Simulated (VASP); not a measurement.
# CoRh2O4: structure and properties in VASP, part 2 of 8

Wanted: the relaxed cell of CoRh2O4 and its properties. The start is a computed cell from the Materials Project.

VASP 6.6.1; r2SCAN, spin-polarised from a ferromagnetic start; plane waves and PAW (Co, Rh_pv, O).

So far: Set-up; Full relaxation (r2SCAN).

### Step 2. Full relaxation (r2SCAN) (continued)

OUTCAR, selected parts (step 2):

```text
ion  position               nearest neighbor table
   1  0.500  0.500  0.500-  13 1.97  10 1.97  11 1.97  14 1.97
   2  0.750  0.750  0.750-   8 1.97   7 1.97   9 1.97  12 1.97
   3  0.125  0.125  0.625-  11 2.05  13 2.05  12 2.05   7 2.05  14 2.05   8 2.05   4 3.01   4 3.01
                             5 3.01   6 3.01   5 3.01   6 3.01
   4  0.125  0.125  0.125-  10 2.05  11 2.05  14 2.05   9 2.05  12 2.05   7 2.05   3 3.01   5 3.01
                             6 3.01   3 3.01   5 3.01   6 3.01
   5  0.125  0.625  0.125-  14 2.05   9 2.05  12 2.05  10 2.05   8 2.05  13 2.05   4 3.01   3 3.01
                             3 3.01   4 3.01   6 3.01   6 3.01
   6  0.625  0.125  0.125-  10 2.05  13 2.05   9 2.05   7 2.05  11 2.05   8 2.05   4 3.01   3 3.01
                             5 3.01   3 3.01   4 3.01   5 3.01
   7  0.884  0.348  0.884-   2 1.97   3 2.05   6 2.05   4 2.05
   8  0.884  0.884  0.884-   2 1.97   5 2.05   6 2.05   3 2.05
   9  0.884  0.884  0.348-   2 1.97   5 2.05   6 2.05   4 2.05
  10  0.366  0.366  0.902-   1 1.97   6 2.05   4 2.05   5 2.05
  11  0.366  0.902  0.366-   1 1.97   3 2.05   4 2.05   6 2.05
  12  0.348  0.884  0.884-   2 1.97   3 2.05   5 2.05   4 2.05
  13  0.366  0.366  0.366-   1 1.97   3 2.05   6 2.05   5 2.05
  14  0.902  0.366  0.366-   1 1.97   5 2.05   4 2.05   3 2.05

  LATTYP: Found a face centered cubic cell.
 ALAT       =     8.5035823284

 Subroutine GETGRP returns: Found 48 space group operations
 (whereof 24 operations were pure point group operations)

The static configuration has the point symmetry T_d .
 The point group associated with its full space group is O_h .

 Found     16 irreducible k-points:

   k-points           NKPTS =     16   k-points in BZ     NKDIM =     16   number of bands    NBANDS=     89

   dimension x,y,z NGX =    48 NGY =   48 NGZ =   48
   dimension x,y,z NGXF=    96 NGYF=   96 NGZF=   96

   ENCUT  =  520.0 eV  38.22 Ry    6.18 a.u.  11.18 11.18 11.18*2*pi/ulx,y,z

   NELECT =     126.0000    total number of electrons

 k-points in reciprocal lattice and weights: Automatic mesh
   0.00000000  0.00000000  0.00000000       0.005
   0.16666667  0.00000000  0.00000000       0.037
   0.33333333  0.00000000  0.00000000       0.037
   0.50000000  0.00000000  0.00000000       0.019
   0.16666667  0.16666667  0.00000000       0.028
   0.33333333  0.16666667  0.00000000       0.111
   0.50000000  0.16666667  0.00000000       0.111
  -0.33333333  0.16666667  0.00000000       0.111
  -0.16666667  0.16666667  0.00000000       0.056
[...]
-0.33333333  0.33333333  0.16666667       0.111
  -0.33333333  0.50000000  0.16666667       0.056

 average (electrostatic) potential at core
       1 -86.7144       2 -86.7144       3 -80.7172       4 -80.7172       5 -80.7172
       6 -80.7172       7 -72.9764       8 -72.9764       9 -72.9764      10 -72.9764
      11 -72.9764      12 -72.9764      13 -72.9764      14 -72.9764

 E-fermi :   6.8533

 spin component 1
 k-point     1 :       0.0000    0.0000    0.0000
  band No.  band energies     occupation
    ...
     62       6.0084      1.00000
     63       6.0084      1.00000
     64       6.3548      1.00000
     65       6.3548      1.00000
     66       6.3548      1.00000
     67       9.4451      0.00000
     68       9.4452      0.00000
     69       9.4452      0.00000
     70       9.5648      0.00000
     71       9.5649      0.00000
    ...

 k-point     2 :       0.1667    0.0000    0.0000
  band No.  band energies     occupation
    ...
     62       6.0300      1.00000
     63       6.0301      1.00000
     64       6.3305      1.00000
     65       6.3305      1.00000
     66       6.3509      1.00000
     67       9.3253      0.00000
     68       9.3738      0.00000
     69       9.3739      0.00000
     70       9.4414      0.00000
     71       9.4415      0.00000
    ...

 k-point     3 :       0.3333    0.0000    0.0000
  band No.  band energies     occupation
    ...
     62       6.0608      1.00000
     63       6.0608      1.00000
     64       6.3026      1.00000
     65       6.3026      1.00000
     66       6.3329      1.00000
     67       9.0950      0.00000
     68       9.2030      0.00000
     69       9.2031      0.00000
     70       9.2328      0.00000
     71       9.2328      0.00000
    ...

 k-point     4 :       0.5000    0.0000    0.0000
  band No.  band energies     occupation
    ...
     62       6.0400      1.00000
     63       6.0401      1.00000
     64       6.3077      1.00000
     65       6.3078      1.00000
     66       6.3203      1.00000
     67       8.9798      0.00000
     68       9.0937      0.00000
     69       9.0937      0.00000
     70       9.1540      0.00000
     71       9.1540      0.00000
    ...

 k-point     5 :       0.1667    0.1667    0.0000
  band No.  band energies     occupation
    ...
     62       6.0386      1.00000
     63       6.0386      1.00000
     64       6.3174      1.00000
     65       6.3654      1.00000
     66       6.3654      1.00000
     67       9.0877      0.00000
     68       9.2721      0.00000
     69       9.3789      0.00000
     70       9.3789      0.00000
     71       9.4758      0.00000
    ...

 k-point     6 :       0.3333    0.1667    0.0000
  band No.  band energies     occupation
    ...
     62       6.0823      1.00000
     63       6.1113      1.00000
     64       6.3304      1.00000
     65       6.3881      1.00000
     66       6.3941      1.00000
     67       8.8050      0.00000
     68       9.0357      0.00000
     69       9.1950      0.00000
     70       9.2167      0.00000
     71       9.3762      0.00000
    ...

  Total        0.0120974      0.0120974      0.0120974     -0.0000000     -0.0000000      0.0000000
  in kB        0.1259456      0.1259456      0.1259456     -0.0000000     -0.0000000      0.0000000
  external PRESSURE =       0.1259456 kB  Pullay stress =       0.0000000 kB

  energy-cutoff  :      520.00
  volume of cell :      153.89
      direct lattice vectors                 reciprocal lattice vectors
    -0.000000000  4.253336094  4.253336094    -0.117554783  0.117554783  0.117554783
     4.253336094  0.000000000  4.253336094     0.117554783 -0.117554783  0.117554783
     4.253336094  4.253336094  0.000000000     0.117554783  0.117554783 -0.117554783

 POSITION                                       TOTAL-FORCE (eV/Angst)
 -----------------------------------------------------------------------------------
      4.25334      4.25334      4.25334         0.000000      0.000000      0.000000
      6.38000      6.38000      6.38000         0.000000      0.000000      0.000000
      3.19000      3.19000      1.06333         0.000000      0.000000      0.000000
      1.06333      1.06333      1.06333         0.000000      0.000000      0.000000
      3.19000      1.06333      3.19000         0.000000      0.000000      0.000000
      1.06333      3.19000      3.19000         0.000000      0.000000      0.000000
      5.24123      7.51878      5.24123        -0.005722      0.005722     -0.005722
      7.51878      7.51878      7.51878         0.005722      0.005722      0.005722
      5.24123      5.24123      7.51878        -0.005722     -0.005722      0.005722
      5.39211      5.39211      3.11456         0.005722      0.005722     -0.005722
      5.39211      3.11456      5.39211         0.005722     -0.005722      0.005722
      7.51878      5.24123      5.24123         0.005722     -0.005722     -0.005722
      3.11456      3.11456      3.11456        -0.005722     -0.005722     -0.005722
      3.11456      5.39211      5.39211        -0.005722      0.005722      0.005722
 -----------------------------------------------------------------------------------
    total drift:                                0.000049      0.000000      0.000049

  FREE ENERGIE OF THE ION-ELECTRON SYSTEM (eV)
  ---------------------------------------------------
  free  energy   TOTEN  =      -185.1216047255 eV

  energy  without entropy=     -185.1216047255  energy(sigma->0) =     -185.12160473

 reached required accuracy - stopping structural energy minimisation

 total charge
# of ion       s       p       d       tot
------------------------------------------
    1        0.337   0.410   7.105   7.852
    2        0.337   0.410   7.105   7.852
    3        0.325   6.298   7.035  13.657
    4        0.325   6.298   7.035  13.657
    5        0.325   6.298   7.035  13.657
    6        0.325   6.298   7.035  13.657
    7        1.560   3.455   0.000   5.015
    8        1.560   3.455   0.000   5.015
    9        1.560   3.455   0.000   5.015
   10        1.560   3.455   0.000   5.015
   11        1.560   3.455   0.000   5.015
   12        1.560   3.455   0.000   5.015
   13        1.560   3.455   0.000   5.015
   14        1.560   3.455   0.000   5.015
--------------------------------------------------
tot         14.453  53.654  42.348 110.456

 magnetization (x)
# of ion       s       p       d       tot
------------------------------------------
    1        0.020   0.055   2.491   2.566
    2        0.020   0.055   2.491   2.566
    3        0.003   0.004   0.048   0.055
    4        0.003   0.004   0.048   0.055
    5        0.003   0.004   0.048   0.055
    6        0.003   0.004   0.048   0.055
    7        0.006   0.052   0.000   0.058
    8        0.006   0.052   0.000   0.058
    9        0.006   0.052   0.000   0.058
   10        0.006   0.052   0.000   0.058
   11        0.006   0.052   0.000   0.058
   12        0.006   0.052   0.000   0.058
   13        0.006   0.052   0.000   0.058
   14        0.006   0.052   0.000   0.058
--------------------------------------------------
tot          0.101   0.541   5.175   5.817

[... 6 further parts left out ...]
```

CONTCAR:

```
CoRh2O4
   1.00000000000000
    -0.0000000000000000    4.2533360942154506    4.2533360942154506
     4.2533360942154506    0.0000000000000000    4.2533360942154506
     4.2533360942154506    4.2533360942154506    0.0000000000000000
  Co              Rh              O
     2     4     8
Direct
     0.5000000000000000    0.5000000000000000    0.5000000000000000
     0.7500000000000000    0.7500000000000000    0.7500000000000000
     0.1250000000000000    0.1250000000000000    0.6250000000000000
     0.1250000000000000    0.1250000000000000    0.1250000000000000
     0.1250000000000000    0.6250000000000000    0.1250000000000000
     0.6250000000000000    0.1250000000000000    0.1250000000000000
     0.8838683737421668    0.3483948687735059    0.8838683737421668
     0.8838683737421668    0.8838683737421668    0.8838683737421668
     0.8838683737421668    0.8838683737421668    0.3483948687735059
     0.3661316262578332    0.3661316162578324    0.9016051412264949
     0.3661316162578324    0.9016051412264949    0.3661316262578332
     0.3483948687735059    0.8838683737421668    0.8838683737421668
     0.3661316262578332    0.3661316162578324    0.3661316262578332
     0.9016051412264949    0.3661316262578332    0.3661316162578324
```

The magnetic state follows from one typed start and may not be the lowest. Experiment finds antiferromagnetic order in this phase (below 25.68 K, arxiv:1706.05881), so this ferromagnetic run describes another state. The gap is read on the k-mesh alone, so it is an upper bound where the band edges lie off the mesh. Direct gaps are counted within one spin. The PAW data sets were made with PBE, which is usual practice but a small mismatch for other functionals. The run keeps the 48 symmetry operations of its start, so it cannot find a distortion of lower symmetry.

Little changed from the start: no atom moved by 0.005 Å and no cell edge by 0.1 %.

Numbers from this step:

| Property | Result |
| --- | --- |
| electrons | 126 |
| bands | 89 |
| irreducible k-points | 16 |
| symmetry operations | 48 |
| free energy (TOTEN) | -185.1216 eV |
| Fermi energy | 6.853 eV |
| pressure | 0.01259 GPa |
| moment of the cell, from the last line of the log | 6 μB |
| metallic | no |
| valence top at k | -0.3333, 0.3333, 0.1667 |
| conduction bottom at k | 0.5, 0.5, 0 |
| least direct gap on the k-mesh, within one spin | 1.272 eV |
| SCF cycles over all ionic steps | 46 |
| gap on the k-mesh | 1.158 eV |

Spin moment in the PAW sphere by atom:

```csv
atom,spin moment in the PAW sphere (μB)
Co1,2.57
Co2,2.57
Rh3,0.06
Rh4,0.06
Rh5,0.06
Rh6,0.06
O7,0.06
O8,0.06
O9,0.06
O10,0.06
O11,0.06
O12,0.06
O13,0.06
O14,0.06
```

It ends with a largest force of 0.010 eV/Å and a pressure of 0.01 GPa.

Measured cost of this study's runs, whether or not they are used above (VASP, r2SCAN, spin-polarised, CoRh2O4, 14 atoms, cutoff 520 eV), all on 8 MPI ranks of Intel Xeon 6975P-C (Granite Rapids), shared host:

| run | k-mesh | runs | wall time |
| --- | --- | --- | --- |
| cell relaxation | 6×6×6 | 1 | 9.9 min |
| SCF | 6×6×6 | 8 | 4.2 to 6.4 min each |
| SCF and bands | 6×6×6 | 1 | 16 min |
| SCF and DOS | 8×8×8 | 1 | 9.4 min |
| SCF and optical response | 8×8×8 | 1 | 16 min |

[end of part 2 of 8]

[Lines on the potential files, build, host, timing and source positions are cut from VASP's logs without a mark.]

[Logs are printed without paths, hosts, clocks, repeated set-up lines and the standing remarks that a program may print on its own settings, such as how far it seeks lower states.]

[Hosts, paths, dates, database ids (printed as entryN), source tags and the programs' standing remarks are cut or masked in the printed files.]

[A measured line is paired with the nearest computed mode of its activity, which favours agreement.]

[In band tables of VASP the shares of atoms and orbitals are scaled to a sum of 1 inside the atoms' spheres.]
